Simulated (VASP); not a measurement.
# SrCuO3 (Pm-3m) in VASP: further runs, part 2 of 2

VASP 6.6.1.

## 4. Single point, PBEsol

This run uses another cell than the first one, of 10.74 Å³/atom.

The input, INCAR:

```
  PREC = Accurate
  ENCUT = 520
  EDIFF = 1E-7
  ISMEAR = -1
  SIGMA = 0.1
  LREAL = F
  LASPH = T
  NELM = 60
  ALGO = Normal
  ISIF = 2
  LWAVE = F
  LCHARG = F
  GGA = PS
  NBANDS = 28
```

The input, KPOINTS:

```
Automatic mesh
0
Gamma
  6 6 6
```

The input, POSCAR:

```
SrCuO3
1.0
    3.7733307853      0.0000000000      0.0000000000
    0.0000000000      3.7733307853      0.0000000000
    0.0000000000      0.0000000000      3.7733307853
Sr Cu O
1 1 3
Direct
    0.5000000000      0.5000000000      0.5000000000
    0.0000000000      0.0000000000      0.0000000000
    0.5000000000      0.0000000000      0.0000000000
    0.0000000000      0.5000000000      0.0000000000
    0.0000000000      0.0000000000      0.5000000000
```

The run is started by

```console
$ cat potpaw_PBE.64/Sr_sv/POTCAR potpaw_PBE.64/Cu/POTCAR potpaw_PBE.64/O/POTCAR > POTCAR
$ mpirun -np 1 vasp_std > vasp.out
```

Wall time 36 s (1 thread of Intel Xeon Platinum 8259CL at 2.50GHz (Skylake/Cascade Lake), shared host); peak memory 0.18 GiB.

The run converged. Its results:

- Free energy: -28.7333 eV
- Pressure: 7.1 GPa
- Band gap on the k mesh: zero (an odd number of electrons rules out a gap without spin polarisation)

Levels at points of the mesh, in eV from the Fermi level:
```csv
k point,band 16,band 17,band 18,band 19,band 20,band 21,band 22,band 23
"(0.00, 0.00, 0.00)",-1.11,-1.11,-1.11,-0.39,-0.39,-0.39,5.96,5.96
"(0.50, 0.00, 0.00)",-2.02,-0.98,-0.98,-0.42,-0.42,0.07,8.06,8.37
"(0.50, 0.50, 0.00)",-1.41,-1.39,-0.82,-0.82,0.05,2.41,8.91,9.08
"(0.50, 0.50, 0.50)",-0.81,0.15,0.15,0.15,2.42,2.42,7.72,7.72
```

Caveat: the cell stands under pressure; the PAW data sets were made with another functional, which shifts forces and pressure a little; an odd number of electrons without spin polarisation forces a metal; a magnetic or distorted state may lie lower; semilocal functionals often make such compounds metallic where correlation or magnetic order opens a gap, which also shifts bond lengths. With open d or f shells a metallic result of PBEsol can be an artefact of self-interaction; +U or a hybrid may open a gap.

## 5. Single point, PBEsol

This run uses another cell than the first one, of 11.03 Å³/atom.

The input, INCAR:

```
SYSTEM = SrCuO3
ALGO     = Normal         ! electronic algorithm
EDIFF    = 1E-6           ! SCF threshold, eV
ENCUT    = 520            ! plane-wave cutoff, eV
GGA      = PS             ! functional
ISIF     = 2              ! what is computed and relaxed
ISMEAR   = -1             ! smearing method
LASPH    = .TRUE.         ! aspherical terms in the spheres
LCHARG   = .FALSE.        ! write CHGCAR
LREAL    = .FALSE.        ! projectors in reciprocal space
LWAVE    = .FALSE.        ! write WAVECAR
NBANDS   = 28             ! bands
NELM     = 80             ! most SCF steps
PREC     = Accurate       ! precision mode
SIGMA    = 0.1            ! smearing width, eV
```

The input, KPOINTS:

```
k-points
0
G
  6 6 6
  0 0 0
```

POSCAR: that of step 4 with these lines changed.

```diff
@@ -2,5 +2,5 @@
 1.0
-    3.7733307853      0.0000000000      0.0000000000
-    0.0000000000      3.7733307853      0.0000000000
-    0.0000000000      0.0000000000      3.7733307853
+    3.8061440044      0.0000000000      0.0000000000
+    0.0000000000      3.8061440044      0.0000000000
+    0.0000000000      0.0000000000      3.8061440044
 Sr Cu O
```

Potentials or basis: VASP PAW PBE potentials, release 64 (Sr_sv, Cu, O).

The run is started by

```console
$ cat potpaw_PBE.64/Sr_sv/POTCAR potpaw_PBE.64/Cu/POTCAR potpaw_PBE.64/O/POTCAR > POTCAR
$ mpirun -np 1 vasp_std > vasp.out
```

OUTCAR:

```text
SYSTEM = SrCuO3
   EDIFF = 1E-6
   ENCUT = 520
   GGA = PS
   ISIF = 2
   ISMEAR = -1
   LASPH = .TRUE.
   LREAL = .FALSE.
   NELM = 80
   PREC = Accurate

 ion  position               nearest neighbor table
   1  0.500  0.500  0.500-   3 2.69   4 2.69   5 2.69   3 2.69   4 2.69   3 2.69   5 2.69   3 2.69
                             4 2.69   5 2.69   4 2.69   5 2.69   2 3.30   2 3.30   2 3.30   2 3.30
   2  0.000  0.000  0.000-   3 1.90   4 1.90   5 1.90   5 1.90   4 1.90   3 1.90   1 3.30   1 3.30
                             1 3.30   1 3.30   1 3.30   1 3.30   1 3.30   1 3.30
   3  0.500  0.000  0.000-   2 1.90   2 1.90   1 2.69   1 2.69   1 2.69   1 2.69
   4  0.000  0.500  0.000-   2 1.90   2 1.90   1 2.69   1 2.69   1 2.69   1 2.69
   5  0.000  0.000  0.500-   2 1.90   2 1.90   1 2.69   1 2.69   1 2.69   1 2.69

  LATTYP: Found a simple cubic cell.
 ALAT       =     3.8061440044

  Lattice vectors:

 A1 = (   3.8061440044,   0.0000000000,   0.0000000000)
 A2 = (   0.0000000000,   3.8061440044,   0.0000000000)
 A3 = (   0.0000000000,   0.0000000000,   3.8061440044)

Analysis of symmetry for initial positions (statically):
=====================================================================
[... 175 lines left out ...]
 cond. band min:       3.3405842875   @ k =   0.3333   0.1667   0.1667
 fundamental gap:      0.0526594173
 Fermi energy:         3.3126941530

 k-point     1 :       0.0000    0.0000    0.0000
  band No.  band energies     occupation
      1     -28.5456      2.00000
      2     -14.7715      2.00000
      3     -12.9916      2.00000
      4     -12.9916      2.00000
      5     -10.5990      2.00000
      6     -10.5990      2.00000
[... 609 lines left out ...]
     27      14.8453      0.00000
     28      18.4488      0.00000

------------------------ aborting loop because EDIFF is reached ----------------------------------------

  FORCE on cell =-STRESS in cart. coord.  units (eV):
  Direction    XX          YY          ZZ          XY          YZ          ZX
  --------------------------------------------------------------------------------------
  -------------------------------------------------------------------------------------
  Total        0.9182386      0.9182386      0.9182386      0.0000000      0.0000000      0.0000000
  in kB       26.6815147     26.6815147     26.6815147      0.0000000      0.0000000      0.0000000
  external PRESSURE =      26.6815147 kB  Pullay stress =       0.0000000 kB

 VOLUME and BASIS-vectors are now :
 -----------------------------------------------------------------------------
  energy-cutoff  :      520.00
  volume of cell :       55.14
      direct lattice vectors                 reciprocal lattice vectors
     3.806144004  0.000000000  0.000000000     0.262733096  0.000000000  0.000000000
     0.000000000  3.806144004  0.000000000     0.000000000  0.262733096  0.000000000
     0.000000000  0.000000000  3.806144004     0.000000000  0.000000000  0.262733096

 POSITION                                       TOTAL-FORCE (eV/Angst)
 -----------------------------------------------------------------------------------
      1.90307      1.90307      1.90307         0.000000      0.000000      0.000000
      0.00000      0.00000      0.00000         0.000000      0.000000      0.000000
      1.90307      0.00000      0.00000         0.000000      0.000000      0.000000
      0.00000      1.90307      0.00000         0.000000      0.000000      0.000000
      0.00000      0.00000      1.90307         0.000000      0.000000      0.000000
 -----------------------------------------------------------------------------------
    total drift:                               -0.000000      0.000000     -0.000000

  FREE ENERGIE OF THE ION-ELECTRON SYSTEM (eV)
  ---------------------------------------------------
  free  energy   TOTEN  =       -28.7788034680 eV

  energy  without entropy=      -28.6542141352  energy(sigma->0) =      -28.71650880
```

OSZICAR:

```text
N       E                     dE             d eps       ncg     rms          rms(c)
DAV:   1     0.368705210754E+03    0.36871E+03   -0.19574E+04  1172   0.170E+03
DAV:   2     0.265408949395E+01   -0.36605E+03   -0.34303E+03  1228   0.421E+02
DAV:   3    -0.397682606638E+02   -0.42422E+02   -0.41067E+02  1560   0.139E+02
DAV:   4    -0.415889374916E+02   -0.18207E+01   -0.18097E+01  1768   0.253E+01
[... 12 lines left out ...]
DAV:  17    -0.287788165276E+02    0.12732E-03   -0.46442E-04  1348   0.718E-01    0.350E-02
DAV:  18    -0.287788127490E+02    0.37786E-05   -0.93828E-05  1520   0.293E-01    0.307E-02
DAV:  19    -0.287788050885E+02    0.76605E-05   -0.75676E-06  1292   0.676E-02    0.136E-02
DAV:  20    -0.287788033247E+02    0.17638E-05   -0.23521E-06   840   0.435E-02    0.440E-03
DAV:  21    -0.287788034680E+02   -0.14332E-06   -0.96180E-07   664   0.671E-03
   1 F= -.28778803E+02 E0= -.28716509E+02  d E =-.124589E+00
```

stdout:

```text
POSCAR found type information on POSCAR SrCuO
 POSCAR found :  3 types and       5 ions
 scaLAPACK will be used
 -----------------------------------------------------------------------------
|                                                                             |
|                                                                             |
|     You enforced a specific xc type in the INCAR file but a different       |
|     I HOPE YOU KNOW WHAT YOU ARE DOING!                                     |
|                                                                             |
 -----------------------------------------------------------------------------

 LDA part: xc-table for (Slater+PW92), standard interpolation
 POSCAR, INCAR and KPOINTS ok, starting setup
 FFT: planning ... GRIDC
 FFT: planning ... GRID_SOFT
 FFT: planning ... GRID
 WAVECAR not read
 entering main loop
```

It took 37 s on 1 thread of Intel Xeon Platinum 8259CL at 2.50GHz (Skylake/Cascade Lake), shared host; peak memory 0.18 GiB.

What came out:

```yaml
Free_energy: -28.7788 eV
Pressure: 2.7 GPa
Band_gap_on_the_k_mesh: zero (an odd number of electrons rules out a gap without spin polarisation)
```

Levels at points of the mesh, in eV from the Fermi level:
| k point | band 15 | band 16 | band 17 | band 18 | band 19 | band 20 | band 21 | band 22 | band 23 | band 24 |
| --- | --- | --- | --- | --- | --- | --- | --- | --- | --- | --- |
| (0.00, 0.00, 0.00) | -2.45 | -1.05 | -1.05 | -1.05 | -0.38 | -0.38 | -0.38 | 5.94 | 5.94 | 6.90 |
| (0.50, 0.00, 0.00) | -2.44 | -1.93 | -0.94 | -0.94 | -0.41 | -0.41 | 0.04 | 7.97 | 8.24 | 8.94 |
| (0.50, 0.50, 0.00) | -1.45 | -1.41 | -1.35 | -0.79 | -0.79 | 0.06 | 2.33 | 8.77 | 8.97 | 10.41 |
| (0.50, 0.50, 0.50) | -0.81 | -0.81 | 0.16 | 0.16 | 0.16 | 2.34 | 2.34 | 7.62 | 7.62 | 7.62 |

Caveat: the PAW data sets were made with another functional, which shifts forces and pressure a little; an odd number of electrons without spin polarisation forces a metal; a magnetic or distorted state may lie lower; semilocal functionals often make such compounds metallic where correlation or magnetic order opens a gap, which also shifts bond lengths.

## 6. Single point, PBEsol

This run uses another cell than the first one, of 11.31 Å³/atom.

The input, INCAR:

```
PREC     = Accurate       # precision mode
ENCUT    = 520            # plane-wave cutoff, eV
EDIFF    = 1E-6           # SCF threshold, eV
ISMEAR   = -1             # smearing method
SIGMA    = 0.1            # smearing width, eV
LREAL    = F              # projectors in reciprocal space
LASPH    = T              # aspherical terms in the spheres
NELM     = 80             # most SCF steps
ALGO     = Normal         # electronic algorithm
ISIF     = 2              # what is computed and relaxed
LWAVE    = F              # write WAVECAR
LCHARG   = F              # write CHGCAR
GGA      = PS             # functional
NBANDS   = 28             # bands
```

The input, KPOINTS:

```
Automatic mesh
0
Gamma
  6 6 6
```

POSCAR: that of step 5 with these lines changed.

```diff
@@ -2,5 +2,5 @@
 1.0
-    3.8061440044      0.0000000000      0.0000000000
-    0.0000000000      3.8061440044      0.0000000000
-    0.0000000000      0.0000000000      3.8061440044
+    3.8384010000      0.0000000000      0.0000000000
+    0.0000000000      3.8384010000      0.0000000000
+    0.0000000000      0.0000000000      3.8384010000
 Sr Cu O
```

Potentials or basis: VASP PAW PBE potentials, release 64 (Sr_sv, Cu, O).

The run is started by

```console
$ cat potpaw_PBE.64/Sr_sv/POTCAR potpaw_PBE.64/Cu/POTCAR potpaw_PBE.64/O/POTCAR > POTCAR
$ mpirun -np 1 vasp_std > vasp.out
```

OUTCAR:

```text
PREC = Accurate
   ENCUT = 520
   EDIFF = 1E-6
   ISMEAR = -1
   LREAL = F
   LASPH = T
   NELM = 80
   ISIF = 2
   GGA = PS

 ion  position               nearest neighbor table
   1  0.500  0.500  0.500-   3 2.71   4 2.71   5 2.71   3 2.71   4 2.71   3 2.71   5 2.71   3 2.71
                             4 2.71   5 2.71   4 2.71   5 2.71   2 3.32   2 3.32   2 3.32   2 3.32
   2  0.000  0.000  0.000-   3 1.92   4 1.92   5 1.92   5 1.92   4 1.92   3 1.92   1 3.32   1 3.32
                             1 3.32   1 3.32   1 3.32   1 3.32   1 3.32   1 3.32
   3  0.500  0.000  0.000-   2 1.92   2 1.92   1 2.71   1 2.71   1 2.71   1 2.71
   4  0.000  0.500  0.000-   2 1.92   2 1.92   1 2.71   1 2.71   1 2.71   1 2.71
[... 818 lines left out ...]
  -------------------------------------------------------------------------------------
  Total       -0.4198962     -0.4198962     -0.4198962     -0.0000000      0.0000000     -0.0000000
  in kB      -11.8960147    -11.8960147    -11.8960147     -0.0000000      0.0000000     -0.0000000
  external PRESSURE =     -11.8960147 kB  Pullay stress =       0.0000000 kB

 VOLUME and BASIS-vectors are now :
 -----------------------------------------------------------------------------
  energy-cutoff  :      520.00
  volume of cell :       56.55
      direct lattice vectors                 reciprocal lattice vectors
     3.838401000  0.000000000  0.000000000     0.260525151  0.000000000  0.000000000
     0.000000000  3.838401000  0.000000000     0.000000000  0.260525151  0.000000000
     0.000000000  0.000000000  3.838401000     0.000000000  0.000000000  0.260525151

 POSITION                                       TOTAL-FORCE (eV/Angst)
 -----------------------------------------------------------------------------------
      1.91920      1.91920      1.91920         0.000000      0.000000      0.000000
      0.00000      0.00000      0.00000         0.000000      0.000000      0.000000
      1.91920      0.00000      0.00000         0.000000      0.000000      0.000000
      0.00000      1.91920      0.00000         0.000000      0.000000      0.000000
      0.00000      0.00000      1.91920         0.000000      0.000000      0.000000
 -----------------------------------------------------------------------------------
    total drift:                                0.000000     -0.000000      0.000000

  FREE ENERGIE OF THE ION-ELECTRON SYSTEM (eV)
  ---------------------------------------------------
  free  energy   TOTEN  =       -28.7888909979 eV

  energy  without entropy=      -28.6583921039  energy(sigma->0) =      -28.72364155
```

stdout:

```text
POSCAR found type information on POSCAR SrCuO
 POSCAR found :  3 types and       5 ions
 scaLAPACK will be used
 -----------------------------------------------------------------------------
|                                                                             |
|                                                                             |
|     You enforced a specific xc type in the INCAR file but a different       |
|     I HOPE YOU KNOW WHAT YOU ARE DOING!                                     |
|                                                                             |
 -----------------------------------------------------------------------------

 LDA part: xc-table for (Slater+PW92), standard interpolation
 POSCAR, INCAR and KPOINTS ok, starting setup
 FFT: planning ... GRIDC
 FFT: planning ... GRID_SOFT
 FFT: planning ... GRID
 WAVECAR not read
 entering main loop
```

It took 44 s on 1 thread of Intel Xeon Platinum 8259CL at 2.50GHz (Skylake/Cascade Lake), shared host; peak memory 0.19 GiB.

Results:

- Free energy: -28.7889 eV
- Pressure: -1.2 GPa
- Band gap on the k mesh: zero (an odd number of electrons rules out a gap without spin polarisation)

Levels at points of the mesh, in eV from the Fermi level:
```tsv
k point	band 16	band 17	band 18	band 19	band 20	band 21	band 22	band 23
(0.00, 0.00, 0.00)	-1.01	-1.01	-1.01	-0.37	-0.37	-0.37	5.93	5.93
(0.50, 0.00, 0.00)	-1.84	-0.90	-0.90	-0.40	-0.40	0.00	7.88	8.11
(0.50, 0.50, 0.00)	-1.40	-1.31	-0.75	-0.75	0.07	2.25	8.64	8.86
(0.50, 0.50, 0.50)	-0.80	0.16	0.16	0.16	2.26	2.26	7.52	7.52
```

Caveat: the PAW data sets were made with another functional, which shifts forces and pressure a little; an odd number of electrons without spin polarisation forces a metal; a magnetic or distorted state may lie lower; semilocal functionals often make such compounds metallic where correlation or magnetic order opens a gap, which also shifts bond lengths.

## 7. Summary

| cell | gap on the mesh (eV) | pressure (GPa) |
| --- | --- | --- |
| a = 3.706 Å, 5 atoms | none | 17.8 |
| a = 3.740 Å, 5 atoms | none | 11.9 |
| a = 3.773 Å, 5 atoms | none | 7.1 |
| a = 3.806 Å, 5 atoms | none | 2.7 |
| a = 3.838 Å, 5 atoms | none | -1.2 |

Alike in all rows: task single point; level PBEsol; potentials or basis VASP PAW PBE potentials, release 64 (Sr_sv, Cu, O); no spin polarisation; k mesh 6 × 6 × 6; cutoff (eV) 520; smearing fermi-dirac 0.1 eV.

Caveats: the PAW data sets were made with another functional, which shifts forces and pressure a little; an odd number of electrons without spin polarisation forces a metal; a magnetic or distorted state may lie lower; semilocal functionals often make such compounds metallic where correlation or magnetic order opens a gap, which also shifts bond lengths; the cell stands under pressure (at least some runs).

Absolute energies hang on the potentials; compare differences alone.
